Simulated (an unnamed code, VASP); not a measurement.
# TiAl2O5 (Cmcm): VASP beside the unnamed code, part 2 of 2

One calculation is typed for both programs; each brings its own data sets. How far apart do they land? The cell is taken from a series of runs on this material, whose earlier steps may have relaxed, scaled, displaced or heated it; both programs get it as it stands.

VASP 6.6.1 and the unnamed code.

So far: Set-up; VASP: relaxation of cell and atoms, PBEsol.

### Step 3. The unnamed code: relaxation of cell and atoms, PBEsol

Level of this step: the unnamed code beside VASP: Kohn-Sham DFT, plane waves, PBEsol (unnamed code).

The unnamed code runs on its default PAW (the set named soft_2) files.

The same cell, functional and mesh now go to the unnamed code.

input.yaml

```yaml
crystal:
  lattice:
    - [1.7961943, -4.6716643, 0.0]
    - [1.7961943, 4.6716643, 0.0]
    - [0.0, 0.0, 9.666436]
  atoms:
    - { symbol: Ti, position: [0.31546259, 0.68453741, 0.25] }
    - { symbol: Ti, position: [0.68453741, 0.31546259, 0.75] }
    - { symbol: Al, position: [0.35944055, 0.64055945, 0.94419466] }
    - { symbol: Al, position: [0.64055945, 0.35944055, 0.05580534] }
    - { symbol: Al, position: [0.35944055, 0.64055945, 0.55580534] }
    - { symbol: Al, position: [0.64055945, 0.35944055, 0.44419466] }
    - { symbol: O, position: [0.18749833, 0.81250167, 0.06625613] }
    - { symbol: O, position: [0.81250167, 0.18749833, 0.93374387] }
    - { symbol: O, position: [0.81250167, 0.18749833, 0.56625613] }
    - { symbol: O, position: [0.18749833, 0.81250167, 0.43374387] }
    - { symbol: O, position: [0.45563447, 0.54436553, 0.11670872] }
    - { symbol: O, position: [0.54436553, 0.45563447, 0.88329128] }
    - { symbol: O, position: [0.73477262, 0.26522738, 0.25] }
    - { symbol: O, position: [0.26522738, 0.73477262, 0.75] }
    - { symbol: O, position: [0.45563447, 0.54436553, 0.38329128] }
    - { symbol: O, position: [0.54436553, 0.45563447, 0.61670872] }
basis:
  ecutwfc: 420
  xc_grid: 2
hamiltonian:
  xc: pbesol
kpoints:
  mp_grid: { grid: [8, 8, 3] }
scf:
  occupations: { method: fixed }
  max_iter: 100
relax:
  f_tol: 0.005
  max_steps: 60
  cell: {}
output:
  forces: true
  stress: true
checkpoint:
  write: "../cell.run"
  compress: false
  write_wavefunctions: false
  write_every: 100000
```

Started as:

```bash
> dft run input.yaml --threads 4 --pin off --max-ram 6594MiB --backend cpu --events-out ev --progress --plain --runs-dir out
```

Numbers of over 12 decimals in the logs are rounded to 6 here.

What it wrote:

```text
Engine: dft, aarch64-unknown-linux-gnu
Pseudopotentials: kind: paw
Pseudopotential: Ti, paw, valence charge 12, recommended cutoff 420 eV (normal), Ti.paw
Pseudopotential: Al, paw, valence charge 3, recommended cutoff 420 eV (normal), Al.paw
Pseudopotential: O, paw, valence charge 6, recommended cutoff 420 eV (normal), O.paw
Functional definition: PBEsol
  exchange = pbesol_x
  correlation = pbesol_c
Crystal: 16 atoms, lattice volume = 162.226 Å³
Basis set: ecut = 420 eV, 3145 PW (Γ), exchange–correlation on 72×72×144 points (8 copies of the dense FFT grid, shifted against one another)
Bands: 64, of which v1, the nominal top of the filled ones, is band 48 counted from 1 (47 counted from 0)
Symmetry: 8 space group operations
Space group: Cmcm (ITA 63), of the structure as read, at distance tolerance 5.5e-5 Å
k-points: 42 of 192
Non-local potential: Ti, projectors of the file, l = 0: 3, l = 1: 2, l = 2: 3, l = 3: 1
Non-local potential: Al, projectors of the file, l = 0: 2, l = 1: 2, l = 2: 1
Non-local potential: O, projectors of the file, l = 0: 2, l = 1: 2, l = 2: 1
PAW form: soft (Blöchl's): semilocal exchange-correlation on the pseudo side does not see the compensation charge
PAW frozen core: Ti, regenerated for the run's functional, and the local potential with it (the file was generated under x = pbe(κ = 0.804, μ = 0.219515), c = pbe(β = 0.066725))
PAW frozen core: Al, regenerated for the run's functional, and the local potential with it (the file was generated under x = pbe(κ = 0.804, μ = 0.219515), c = pbe(β = 0.066725))
PAW frozen core: O, regenerated for the run's functional, and the local potential with it (the file was generated under x = pbe(κ = 0.804, μ = 0.219515), c = pbe(β = 0.066725))
PAW one-centre angular grid: Ti, 590 points (default); XC on 64 Gauss nodes
PAW one-centre angular grid: Al, 110 points (default); XC on 64 Gauss nodes
PAW one-centre angular grid: O, 110 points (default); XC on 64 Gauss nodes
Initial density: superposition of atomic densities (neutral atoms: chi_scale 0, normalization atom), corrected by the library's trained network
Initial wavefunctions: pseudopotential atomic-orbital guess
Functional: x = pbesol(κ = 0.804, μ = 0.123457), c = pbesol(β = 0.046)
SCF iter   1: F=—  HF=-12678.285711 eV  |F-HF|=—  |Δ(HF+E_count)|=         —  Δρ=1.61e-2  dr2=3.34e-1  ethr=1.77e-3  ⟨swp⟩=5.0  Hψ=9282  notcnv=0  defer=559
preconditioner: auto → Resta (q_TF=auto, 2.500 Å⁻¹)  ε∞=5.2  [insulator: Δε(μ)=2.826 eV  Ē_g=12.714 eV  n_scr=40 (ndim 8)  ℏωp=26.1 eV  f_vac=0.052  ε∞_Penn≈5.2]
SCF iter   2: F=—  HF=-12678.217196 eV  |F-HF|=—  |Δ(HF+E_count)|=   6.85e-2  Δρ=6.23e-3  dr2=6.84e-2  ethr=3.48e-4  ⟨swp⟩=2.0  Hψ=4330  notcnv=0  defer=553
SCF iter   3: F=—  HF=-12678.205996 eV  |F-HF|=—  |Δ(HF+E_count)|=   1.12e-2  Δρ=2.08e-3  dr2=5.24e-3  ethr=7.12e-5  ⟨swp⟩=2.0  Hψ=3532  notcnv=0  defer=295
automatic band count: iteration 3 solves 58 bands in place of 64: the levels show a gap, and the empty bands left out lie too high to hold charge; the band table lists the bands solved (type scf.n_extra_bands for more)
SCF iter   4: F=—  HF=-12678.205585 eV  |F-HF|=—  |Δ(HF+E_count)|=   4.12e-4  Δρ=7.91e-4  dr2=6.81e-4  ethr=5.46e-6  ⟨swp⟩=2.0  Hψ=3548  notcnv=0  defer=336
SCF iter   5: F=—  HF=-12678.205698 eV  |F-HF|=—  |Δ(HF+E_count)|=   1.14e-4  Δρ=3.13e-4  dr2=1.31e-4  ethr=7.10e-7  ⟨swp⟩=2.0  Hψ=3571  notcnv=0  defer=210
SCF iter   6: F=—  HF=-12678.205702 eV  |F-HF|=—  |Δ(HF+E_count)|=   3.29e-6  Δρ=7.29e-5  dr2=6.85e-6  ethr=1.37e-7  ⟨swp⟩=2.0  Hψ=3811  notcnv=0  defer=200
SCF iter   7: F=—  HF=-12678.205933 eV  |F-HF|=—  |Δ(HF+E_count)|=   2.31e-4  Δρ=4.25e-5  dr2=2.35e-6  ethr=7.14e-9  ⟨swp⟩=2.0  Hψ=3914  notcnv=0  defer=200
SCF iter   8: F=—  HF=-12678.205933 eV  |F-HF|=—  |Δ(HF+E_count)|=   1.46e-7  Δρ=1.08e-5  dr2=1.76e-7  ethr=2.45e-9  ⟨swp⟩=2.0  Hψ=3828  notcnv=0  defer=200
SCF iter   9: F=-12678.205933 eV  HF=-12678.205933 eV  |F-HF|=1.04e-8  |Δ(HF+E_count)|=   8.75e-8  Δρ=3.85e-6  dr2=2.64e-8  ethr=1.04e-10  ⟨swp⟩=4.1  Hψ=8100  notcnv=0
SCF 1 converged in 9 iterations: F = -12678.205933 eV  dr2 = 2.64e-8
  greatest PAW one-centre occupation: 0.999 electrons in one spin orbital (limit 2), on the Ti atom at site 1 (counted from 0), in its partial waves of l = 0
relax step   1: F+E_penalty+E_count = -12678.20593266 eV  Δ(F+E_penalty+E_count) = +0.000e0 eV  max|allowed force component| = 3.049e-1 eV/Å  Δτ_max = 0.0000 Å  P = +0.425 GPa  Ω = 162.226 Å³  (9 SCF iters, dr2 threshold 1.00e-7 eV, accepted)
[...]
relax step   7: F+E_penalty+E_count = -12678.21658489 eV  Δ(F+E_penalty+E_count) = -2.166e-3 eV  max|allowed force component| = 1.759e-3 eV/Å  Δτ_max = 0.0000 Å  P = +0.020 GPa  Ω = 162.603 Å³  stress off target by 6.47e-2 GPa  SCF on the basis re-selected at this cell (its energy is not comparable with the rows above)  (5 SCF iters)
[...]
relax step   8: F+E_penalty+E_count = -12678.21650696 eV  Δ(F+E_penalty+E_count) = +7.792e-5 eV  max|allowed force component| = 4.697e-3 eV/Å  Δτ_max = 0.0002 Å  P = -0.010 GPa  Ω = 162.621 Å³  energy of the carried Pulay correction = -8.844e-5 eV  (5 SCF iters, dr2 threshold 1.05e-8 eV, accepted)
[...]
relax step   9: F+E_penalty+E_count = -12678.21662628 eV  Δ(F+E_penalty+E_count) = -1.193e-4 eV  max|allowed force component| = 4.716e-3 eV/Å  Δτ_max = 0.0000 Å  P = -0.010 GPa  Ω = 162.621 Å³  stress off target by 2.36e-2 GPa  SCF on the basis re-selected at this cell (its energy is not comparable with the rows above)  (5 SCF iters)
basis re-selected at this cell: Δ(F+E_penalty+E_count) = -1.193e-4 eV, ΔP = +0.001 GPa vs the last step (what re-selecting the basis moved, of the pressure what is left beyond the Pulay correction that the steps carried, after the strain that the cell walked since its last selection, with what the two solves' SCF thresholds leave and, on support functions, any second-order correction that the steps lacked; it is no m [...]
SCF converged after 5 iterations
Free energy (F): -12678.216626 eV
Harris-Foulkes:  -12678.216626 eV  (|F-HF|=1.82e-11)
Internal energy: -12678.216626 eV  (E = F + TS)
E sigma→0 (E₀):  -12678.216626 eV
Fermi energy:    6.821790 eV
--- Per-component energies (eV) ---
  E_band       = -464.542524
  E_kinetic    = 2422.802219
  E_local      = -6150.782173  (includes V_loc(G=0)·N_el)
  E_nonlocal   = 527.475840
  E_hartree    = 2378.089903
  E_xc         = -1091.666648
  E_vxc        = -1310.893495  (∫ρ·V_xc dr)
  E_paw        = -5386.403367  (= ΣΔE_a)
  E_vpaw       = -709.350043  (= ΣTr[D̂ρ^β])
  E_aug_tail   = 0.025069  (compensation charges beyond the density's cutoff)
  E_ewald      = -5378.465673
  E_core_change = 0.708204  (= ΣΔE_core)
  E_smearing   = -0.000000  (= −TS)
  E_closure    = -0.000000  (closes the sum)
  Σ components = -12678.216626   (vs F -12678.216626, Δ=0.00e0)
--- Forces (eV/Å), atoms counted from 1 ---
  atom   1  Ti     0.00000000     0.00471600     0.00000000
  atom   2  Ti     0.00000000    -0.00471600     0.00000000
  atom   3  Al    -0.00000000     0.00308379    -0.00064954
  atom   4  Al    -0.00000000    -0.00308379     0.00064954
  atom   5  Al    -0.00000000     0.00308379     0.00064954
  atom   6  Al    -0.00000000    -0.00308379    -0.00064954
  atom   7  O     -0.00000000    -0.00041603     0.00004815
  atom   8  O      0.00000000     0.00041603    -0.00004815
  atom   9  O      0.00000000     0.00041603     0.00004815
  atom  10  O     -0.00000000    -0.00041603    -0.00004815
  atom  11  O     -0.00000000    -0.00007540     0.00103732
  atom  12  O      0.00000000     0.00007540    -0.00103732
  atom  13  O      0.00000000    -0.00074922     0.00000000
  atom  14  O      0.00000000     0.00074922     0.00000000
  atom  15  O     -0.00000000    -0.00007540    -0.00103732
  atom  16  O      0.00000000     0.00007540     0.00103732
  max |Σ_I F_I| component: 2.43e-17 eV/Å
--- Stress (GPa, compression-positive) ---
       -0.023610       0.000000       0.000000
        0.000000      -0.006189       0.000000
        0.000000       0.000000       0.000940
  P = ⅓ Tr σ = -0.0096 GPa (-0.096 kbar)
--- Relaxed structure (7 steps of the walk, 6 accepted, 2 SCFs on fresh bases) ---
  F+E_penalty+E_count = -12678.21662628 eV   max|allowed force component| = 4.716e-3 eV/Å   (the final SCF, on the basis selected at the relaxed cell)
  cell:  # Å, volume = 162.6214 Å³
    - [1.801922, -4.680232, 0.0]
    - [1.801922, 4.680232, 0.0]
    - [0.0, 0.0, 9.641494]
  atoms:
    - { symbol: Ti, position: [0.315115, 0.684885, 0.250000] }
    - { symbol: Ti, position: [0.684885, 0.315115, 0.75] }
    - { symbol: Al, position: [0.359237, 0.640763, 0.943850] }
    - { symbol: Al, position: [0.640763, 0.359237, 0.056150] }
    - { symbol: Al, position: [0.359237, 0.640763, 0.556150] }
    - { symbol: Al, position: [0.640763, 0.359237, 0.443850] }
    - { symbol: O, position: [0.187649, 0.812351, 0.066743] }
    - { symbol: O, position: [0.812351, 0.187649, 0.933257] }
    - { symbol: O, position: [0.812351, 0.187649, 0.566743] }
    - { symbol: O, position: [0.187649, 0.812351, 0.433257] }
    - { symbol: O, position: [0.455321, 0.544679, 0.117603] }
    - { symbol: O, position: [0.544679, 0.455321, 0.882397] }
    - { symbol: O, position: [0.735784, 0.264216, 0.250000] }
    - { symbol: O, position: [0.264216, 0.735784, 0.75] }
    - { symbol: O, position: [0.455321, 0.544679, 0.382397] }
    - { symbol: O, position: [0.544679, 0.455321, 0.617603] }
```

Run time: 42 s. Hardware: 4 threads of Arm Neoverse V2, shared host.

Reading the cycles: dr2 is the Hartree energy of the density residual (eV), the measure of convergence; HF is the Harris–Foulkes estimate of the energy, which meets the free energy F at convergence.

### Step 4. Comparison

Known differences besides the potentials themselves: fixed occupations in the unnamed code, narrow Gaussian smearing in VASP; the cutoff is 420 eV in the unnamed code and 600 eV in VASP; the unnamed code makes its cores anew for this functional, VASP keeps those of its PBE data sets; the unnamed code adds a Pulay correction to the stress that steers its cell, VASP none. Total energies have different zeros and are not compared.

The two programs side by side:

```tsv
quantity	unnamed code	VASP	difference
volume (Å³)	162.62	162.64	-0.01 %
edge a after relaxation, in the typed setting (Å)	5.015	5.016	-0.02 %
edge c after relaxation, in the typed setting (Å)	9.642	9.640	+0.02 %
```

### Step 5. Outcome

| Item | Value |
| --- | --- |
| difference in edge c after relaxation, in the typed setting (relaxation of cell and atoms, PBEsol) | 0.017 % |

In words: The difference in edge c after relaxation, in the typed setting is 0.017 % (relaxation of cell and atoms, PBEsol), within the 1.2 % picked in this series as the mark of a large difference, as far as the stopping tolerances let one tell. Such differences can come from data sets, numerical settings and the points named under the comparisons, not from the functional's error against experiment.

[Lines on the potential files, build, host, timing and source positions are cut from VASP's logs without a mark.]

[Logs are printed without paths, hosts, clocks, repeated set-up lines and the standing remarks that a program may print on its own settings, such as how far it seeks lower states.]

[Hosts, paths, dates, database ids (printed as entryN), source tags and the programs' standing remarks are cut or masked in the printed files.]

[VASP runs that did not converge can be left out without a line of their own.]
